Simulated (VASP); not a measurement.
# Zr2Ir (I4/mcm) in VASP: a series of runs

The runs below take Zr2Ir through single point, with r2SCAN.

Program: VASP 6.6.1. These are calculated values, not measurements. Logs are shortened: lines on timing, memory, paths and dates and some standing lists are left out, and cuts for length are marked.

## (1) The cell of the first run

The structure is tetragonal, space group I4/mcm (No. 140). Conventional cell: a = 6.504 Å, b = 6.504 Å, c = 5.779 Å, α = 90.00°, β = 90.00°, γ = 90.00°. Within 3.7 Å of Zr (site symmetry m2m) lie 4 Ir at 2.80 Å and 11 Zr at 3.20 to 3.67 Å. Within 3.7 Å of Ir (site symmetry 422) lie 8 Zr at 2.80 Å and 2 Ir at 2.89 Å.

## (2) Single point, r2SCAN

Input file POSCAR:

```
Zr2Ir
1.0
   -3.2517959738      3.2517959738      2.8893562716
    3.2517959738     -3.2517959738      2.8893562716
    3.2517959738      3.2517959738     -2.8893562716
Zr Ir
4 2
Direct
    0.6737403904      0.1737403904      0.8474807809
    0.3262596096      0.8262596096      0.1525192191
    0.8262596096      0.6737403904      0.5000000000
    0.1737403904      0.3262596096      0.5000000000
    0.7500000000      0.7500000000      0.0000000000
    0.2500000000      0.2500000000      0.0000000000
```

Input file INCAR.step1:

```
SYSTEM = Zr2Ir
  PREC = Accurate
  ENCUT = 520
  ISMEAR = 0
  SIGMA = 0.1
  LREAL = .FALSE.
  LASPH = .TRUE.
  NELM = 80
  NBANDS = 42
  GGA = PE
  ALGO = Normal
  EDIFF = 1E-4
  LWAVE = .TRUE.
  LCHARG = .FALSE.
```

Input file INCAR.step2:

```
SYSTEM = Zr2Ir
  PREC = Accurate
  ENCUT = 520
  EDIFF = 1E-6
  ISMEAR = 0
  SIGMA = 0.1
  LREAL = .FALSE.
  LASPH = .TRUE.
  NELM = 80
  ALGO = Normal
  ISIF = 2
  LWAVE = .FALSE.
  LCHARG = .FALSE.
  METAGGA = R2SCAN
  LMIXTAU = .TRUE.
  NBANDS = 42
  ISTART = 1
```

Input file KPOINTS:

```
Automatic mesh
0
G
  8 8 8
  0 0 0
```

Potentials or basis: VASP PAW PBE potentials, release 64 (Zr_sv, Ir).

Run with:

```sh
$ cat potpaw_PBE.64/Zr_sv/POTCAR potpaw_PBE.64/Ir/POTCAR > POTCAR
$ cp INCAR.step1 INCAR
$ mpirun -np 1 vasp_std > vasp.out
$ cp INCAR.step2 INCAR
$ mpirun -np 1 vasp_std > vasp.out
```

OUTCAR:

```text
SYSTEM = Zr2Ir
   PREC = Accurate
   ENCUT = 520
   EDIFF = 1E-6
   ISMEAR = 0
   LREAL = .FALSE.
   LASPH = .TRUE.
   NELM = 80
   ISIF = 2
   METAGGA = R2SCAN
   ISTART = 1

 ion  position               nearest neighbor table
   1  0.674  0.174  0.847-   5 2.80   6 2.80   6 2.80   5 2.80   2 3.20   2 3.21   2 3.21   3 3.40
                             4 3.40   3 3.40   4 3.40   3 3.67   4 3.67   4 3.67   3 3.67
   2  0.326  0.826  0.153-   5 2.80   6 2.80   6 2.80   5 2.80   1 3.20   1 3.21   1 3.21   3 3.40
                             4 3.40   4 3.40   3 3.40   3 3.67   4 3.67   3 3.67   4 3.67
   3  0.826  0.674  0.500-   6 2.80   5 2.80   5 2.80   6 2.80   4 3.20   4 3.21   4 3.21   2 3.40
                             1 3.40   1 3.40   2 3.40   1 3.67   2 3.67   1 3.67   2 3.67
   4  0.174  0.326  0.500-   5 2.80   6 2.80   6 2.80   5 2.80   3 3.20   3 3.21   3 3.21   2 3.40
                             1 3.40   2 3.40   1 3.40   1 3.67   2 3.67   2 3.67   1 3.67
   5  0.750  0.750  0.000-   1 2.80   2 2.80   4 2.80   3 2.80   3 2.80   4 2.80   1 2.80   2 2.80
                             6 2.89   6 2.89
   6  0.250  0.250  0.000-   1 2.80   2 2.80   3 2.80   4 2.80   4 2.80   3 2.80   2 2.80   1 2.80
                             5 2.89   5 2.89

  LATTYP: Found a body centered tetragonal cell.
 ALAT       =     6.5035919476
 C/A-ratio  =     0.8885416843

  Lattice vectors:

 A1 = (  -3.2517959738,   3.2517959738,   2.8893562716)
 A2 = (   3.2517959738,  -3.2517959738,   2.8893562716)
 A3 = (   3.2517959738,   3.2517959738,  -2.8893562716)

Analysis of symmetry for initial positions (statically):
=====================================================================
 Subroutine PRICEL returns:
 Original cell was already a primitive cell.

 Routine SETGRP: Setting up the symmetry group for a
 body centered tetragonal supercell.

 Subroutine GETGRP returns: Found 16 space group operations
 (whereof  8 operations were pure point group operations)
 out of a pool of 16 trial point group operations.

The static configuration has the point symmetry C_4h.
 The point group associated with its full space group is D_4h.

Analysis of symmetry for dynamics (positions and initial velocities):
=====================================================================
 Subroutine PRICEL returns:
 Original cell was already a primitive cell.

 Routine SETGRP: Setting up the symmetry group for a
 body centered tetragonal supercell.

 Subroutine GETGRP returns: Found 16 space group operations
 (whereof  8 operations were pure point group operations)
 out of a pool of 16 trial point group operations.

The dynamic configuration has the point symmetry C_4h.
 The point group associated with its full space group is D_4h.

 Subroutine INISYM returns: Found 16 space group operations
 (whereof  8 operations are pure point group operations),
 and found     1 'primitive' translations

----------------------------------------------------------------------------------------

                                     Primitive cell

  volume of cell :     122.2103

  direct lattice vectors                    reciprocal lattice vectors
    -3.251795974  3.251795974  2.889356272     0.000000000  0.153761184  0.173048926
     3.251795974 -3.251795974  2.889356272     0.153761184  0.000000000  0.173048926
     3.251795974  3.251795974 -2.889356272     0.153761184  0.153761184  0.000000000

  length of vectors
     5.431089557  5.431089557  5.431089557     0.231491755  0.231491755  0.217451152

  position of ions in fractional coordinates (direct lattice)
     0.673740390  0.173740390  0.847480781
     0.326259610  0.826259610  0.152519219
     0.826259610  0.673740390  0.500000000
     0.173740390  0.326259610  0.500000000
     0.750000000  0.750000000  0.000000000
     0.250000000  0.250000000  0.000000000

  ion indices of the primitive-cell ions
   primitive index   ion index
                 1           1
                 2           2
                 3           3
                 4           4
                 5           5
                 6           6

----------------------------------------------------------------------------------------

 KPOINTS: Automatic mesh

Automatic generation of k-mesh.
 Grid dimensions read from file:
 generate k-points for:    8    8    8

 Generating k-lattice:

  Cartesian coordinates                     Fractional coordinates (reciprocal lattice)
     0.000000000  0.019220148  0.021631116     0.125000000  0.000000000 -0.000000000
     0.019220148  0.000000000  0.021631116     0.000000000  0.125000000 -0.000000000
     0.019220148  0.019220148  0.000000000     0.000000000  0.000000000  0.125000000

  Length of vectors
     0.028936469  0.028936469  0.027181394

  Shift w.r.t. Gamma in fractional coordinates (k-lattice)
     0.000000000  0.000000000  0.000000000

 Subroutine IBZKPT returns following result:
 ===========================================

 Found     59 irreducible k-points:

 Following reciprocal coordinates:
            Coordinates               Weight
  0.000000  0.000000  0.000000      1.000000
  0.125000  0.000000  0.000000      8.000000
  0.250000  0.000000  0.000000      8.000000
  0.375000  0.000000  0.000000      8.000000
  0.500000  0.000000  0.000000      4.000000
  0.125000  0.125000  0.000000      8.000000
[... 16 lines left out ...]
  0.250000  0.125000  0.125000     16.000000
  0.375000  0.125000  0.125000      8.000000
 [... further k-points ...]
   k-points           NKPTS =     59   k-points in BZ     NKDIM =     59   number of bands    NBANDS=     42
   number of dos      NEDOS =    301   number of ions     NIONS =      6
   total plane-waves  NPLWV =  64000
   dimension x,y,z NGX =    40 NGY =   40 NGZ =   40
   dimension x,y,z NGXF=    80 NGYF=   80 NGZF=   80
   ions per type =               4   2
   NGX,Y,Z   is equivalent  to a cutoff of  12.24, 12.24, 12.24 a.u.
   NGXF,Y,Z  is equivalent  to a cutoff of  24.49, 24.49, 24.49 a.u.
 SYSTEM =  Zr2Ir
   PREC   = accura    normal or accurate (medium, high low for compatibility)
   ISTART =      1    job   : 0-new  1-cont  2-samecut
   ICHARG =      0    charge: 1-file 2-atom 10-const
   ISPIN  =      1    spin polarized calculation?
   LNONCOLLINEAR =      F non collinear calculations
   LSORBIT =      F    spin-orbit coupling
   LASPH  =      T    aspherical Exc in radial PAW
   ENCUT  =  520.0 eV  38.22 Ry    6.18 a.u.  10.10 10.10 10.10*2*pi/ulx,y,z
   NELM   =     80;   NELMIN=  2; NELMDL=  0     # of ELM steps
   EDIFF  = 0.1E-05   stopping-criterion for ELM
   LREAL  =      F    real-space projection
   EDIFFG = 0.1E-04   stopping-criterion for IOM
   NSW    =      0    number of steps for IOM
   IBRION =     -1    ionic relax: 0-MD 1-quasi-New 2-CG
   NFREE  =      0    steps in history (QN), initial steepest desc. (CG)
   ISIF   =      2    stress and relaxation
   ISYM   =      2    0-nonsym 1-usesym 2-fastsym
   POTIM  = 0.5000    time-step for ionic-motion
   TEBEG  =    0.0;   TEEND  =   0.0 temperature during run
   PSTRESS=    0.0 pullay stress
   NELECT =      66.0000    total number of electrons
   NUPDOWN=      -1.0000    fix difference up-down
   EMIN   =  10.00;   EMAX   =-10.00  energy-range for DOS
   EFERMI =   0.00;   METHOD = LEGACY
   ISMEAR =     0;   SIGMA  =   0.10  broadening in eV -4-tet -1-fermi 0-gaus
   EFERMI_NEDOS =   21; number of points for ismear=-14 and -15
   IALGO  =     38    algorithm
   IMIX   =      4    mixing-type and parameters
     AMIX     =   0.40;   BMIX     =  1.00
     AMIX_MAG =   1.60;   BMIX_MAG =  1.00
  volume/ion in A,a.u.               =      20.37       137.45
  Fermi-wavevector in a.u.,A,eV,Ry     =   1.333174  2.519334 24.182364  1.777354
  Thomas-Fermi vector in A             =   2.462053
   LORBIT       =      0    0 simple, 1 ext, 2 COOP (PROOUT), +10 PAW based schemes
   METAGGA = R2SCAN    functional components
   LHFCALC =     F    Hartree Fock is set to
   AEXX    =    0.0000 exact exchange contribution
   IVDW    =     0    specifies the selected vdW correction
   LEPSILON=     F    determine dielectric tensor
   LRPA    =     F    only Hartree local field effects (RPA)
 non-spin polarized calculation
 Gauss-broadening in eV      SIGMA  =   0.10
  energy-cutoff  :      520.00
  volume of cell :      122.21
 maximum number of plane-waves:      3322
   NGX = 21   NGY = 21   NGZ = 21

 number of electron      65.9999999 magnetization

 Free energy of the ion-electron system (eV)
  ---------------------------------------------------
  ext. energy  EPLUGINS =         0.00000000
  ---------------------------------------------------
  free energy    TOTEN  =      -200.30398002 eV

  energy without entropy =     -200.27510315  energy(sigma->0) =     -200.28954158

 E-fermi :   9.0639     XC(G=0): -12.6718

 val. band max:        9.0623052054   @ k =  -0.3750   0.3750   0.1250
 cond. band min:       9.0729890419   @ k =   0.5000   0.5000   0.5000
 fundamental gap:      0.0106838366
 Fermi energy:         9.0639455998

 k-point     1 :       0.0000    0.0000    0.0000
  band No.  band energies     occupation
      1     -41.5312      2.00000
      2     -41.4631      2.00000
      3     -41.4224      2.00000
      4     -41.4224      2.00000
      5     -19.1124      2.00000
      6     -18.9915      2.00000
[... 34 lines left out ...]
     41      10.8914      0.00000
     42      11.9232      0.00000

 k-point     2 :       0.1250    0.0000    0.0000
  band No.  band energies     occupation
      1     -41.5267      2.00000
      2     -41.4625      2.00000
      3     -41.4254      2.00000
      4     -41.4242      2.00000
      5     -19.1168      2.00000
      6     -19.0097      2.00000
[... 34 lines left out ...]
     41      11.2046      0.00000
     42      11.9635      0.00000

 k-point     3 :       0.2500    0.0000    0.0000
  band No.  band energies     occupation
      1     -41.5140      2.00000
      2     -41.4612      2.00000
      3     -41.4335      2.00000
      4     -41.4289      2.00000
      5     -19.1239      2.00000
      6     -19.0540      2.00000
[... 897 lines left out ...]
      4     -41.4364      2.00000
      5     -19.0995      2.00000
      6     -19.0686      2.00000
[... 34 lines left out ...]
     41      12.1705      0.00000
     42      12.2257      0.00000

 k-point    24 :       0.3750    0.1250    0.1250
  band No.  band energies     occupation
      1     -41.4744      2.00000
      2     -41.4744      2.00000
      3     -41.4435      2.00000
      4     -41.4435      2.00000
      5     -19.0876      2.00000
      6     -19.0876      2.00000
[... 34 lines left out ...]
     41      12.5223      0.00000
     42      12.5227      0.00000

 [... further k-points ...]

------------------------ aborting loop because EDIFF is reached ----------------------------------------

  FORCE on cell =-STRESS in cart. coord.  units (eV):
  Direction    XX          YY          ZZ          XY          YZ          ZX
  --------------------------------------------------------------------------------------
  -------------------------------------------------------------------------------------
  Total        0.1206440      0.1206440      0.2396006      0.0000000     -0.0000000      0.0000000
  in kB        1.5816434      1.5816434      3.1411656      0.0000000     -0.0000000      0.0000000
  external PRESSURE =       2.1014841 kB  Pullay stress =       0.0000000 kB

 VOLUME and BASIS-vectors are now :
 -----------------------------------------------------------------------------
  energy-cutoff  :      520.00
  volume of cell :      122.21
      direct lattice vectors                 reciprocal lattice vectors
    -3.251795974  3.251795974  2.889356272     0.000000000  0.153761184  0.173048926
     3.251795974 -3.251795974  2.889356272     0.153761184  0.000000000  0.173048926
     3.251795974  3.251795974 -2.889356272     0.153761184  0.153761184  0.000000000

 POSITION                                       TOTAL-FORCE (eV/Angst)
 -----------------------------------------------------------------------------------
      1.12994      4.38173     -0.00000         0.001505      0.001505      0.000000
      2.12186     -1.12994      2.88936        -0.001505     -0.001505     -0.000000
      1.12994      2.12186      2.88936         0.001505     -0.001505      0.000000
      2.12186      1.12994      0.00000        -0.001505      0.001505      0.000000
      0.00000      0.00000      4.33403         0.000000     -0.000000      0.000000
      0.00000      0.00000      1.44468         0.000000     -0.000000      0.000000
 -----------------------------------------------------------------------------------
    total drift:                                0.000000      0.000000     -0.000000

  FREE ENERGIE OF THE ION-ELECTRON SYSTEM (eV)
  ---------------------------------------------------
  free  energy   TOTEN  =      -200.3039800219 eV

  energy  without entropy=     -200.2751031475  energy(sigma->0) =     -200.28954158
```

Wall time 29 min (1 thread of Intel Xeon 8259CL, shared host); peak memory 0.43 GiB.

Results:

* Free energy: -200.3040 eV
* Pressure: 0.2 GPa
* Band gap on the k mesh: zero (bands 33 and 34 overlap by 0.88 eV)

Forces in eV/Å, atoms in the order of the input:
```
Zr   0.002  0.002  0.000
Zr  -0.002 -0.002  0.000
Zr   0.002 -0.002  0.000
Zr  -0.002  0.002  0.000
Ir   0.000  0.000  0.000
Ir   0.000  0.000  0.000
```

Caveat: the PAW data sets were made with another functional, which shifts forces and pressure a little; spin-orbit coupling is left out, which moves the levels of the heavy elements.

## (3) Single point, r2SCAN

POSCAR is that of step 2.

Input file INCAR.step1:

```
PREC = Accurate ; ENCUT = 520
ISMEAR = 0 ; SIGMA = 0.1
LREAL = False ; LASPH = True
NELM = 100 ; NBANDS = 42
GGA = PE ; ALGO = Normal
EDIFF = 1E-4 ; LWAVE = True
LCHARG = False
```

Input file INCAR.step2:

```
PREC = Accurate ; ENCUT = 520
EDIFF = 1E-7 ; ISMEAR = 0
SIGMA = 0.1 ; LREAL = False
LASPH = True ; NELM = 100
ALGO = Normal ; ISIF = 2
LWAVE = False ; LCHARG = False
METAGGA = R2SCAN ; LMIXTAU = True
NBANDS = 42 ; ISTART = 1
```

Input file KPOINTS:

```
regular mesh
0
Gamma
  8 8 8
```

Potentials or basis: VASP PAW PBE potentials, release 64 (Zr_sv, Ir).

Run with:

```sh
$ cat potpaw_PBE.64/Zr_sv/POTCAR potpaw_PBE.64/Ir/POTCAR > POTCAR
$ cp INCAR.step1 INCAR
$ mpirun -np 1 vasp_std > vasp.out
$ cp INCAR.step2 INCAR
$ mpirun -np 1 vasp_std > vasp.out
```

Wall time 30 min (1 thread of Intel Xeon 8259CL, shared host); peak memory 0.43 GiB.

Results (log left out):

```
Free energy            : -200.3040 eV
Pressure               : 0.2 GPa
Band gap on the k mesh : zero (bands 33 and 34 overlap by 0.88 eV)
```

Forces on the atoms (eV/Å):
```
Zr   0.002  0.002  0.000
Zr  -0.002 -0.002  0.000
Zr   0.002 -0.002  0.000
Zr  -0.002  0.002  0.000
Ir   0.000  0.000  0.000
Ir   0.000  0.000  0.000
```

Stress tensor (GPa, compression positive):
```
0.16 0.00 0.00
0.00 0.16 0.00
0.00 0.00 0.31
```

Levels at points of the mesh, in eV from the Fermi level:
| k point | band 29 | band 30 | band 31 | band 32 | band 33 | band 34 | band 35 | band 36 | band 37 | band 38 |
| --- | --- | --- | --- | --- | --- | --- | --- | --- | --- | --- |
| (0.00, 0.00, 0.00) | -0.72 | -0.72 | -0.25 | 0.42 | 0.42 | 0.53 | 0.53 | 0.62 | 0.64 | 1.64 |
| (0.50, 0.00, 0.00) | -1.88 | -1.88 | -0.49 | -0.49 | -0.03 | -0.03 | 0.55 | 0.55 | 1.49 | 1.49 |
| (0.50, 0.50, 0.00) | -1.10 | -0.99 | -0.70 | -0.67 | 0.24 | 0.30 | 0.31 | 0.48 | 0.59 | 1.73 |
| (0.50, 0.50, 0.50) | -2.08 | -2.08 | -0.57 | -0.43 | -0.43 | -0.27 | 0.01 | 1.45 | 1.45 | 2.22 |

Caveat: the PAW data sets were made with another functional, which shifts forces and pressure a little; spin-orbit coupling is left out, which moves the levels of the heavy elements.
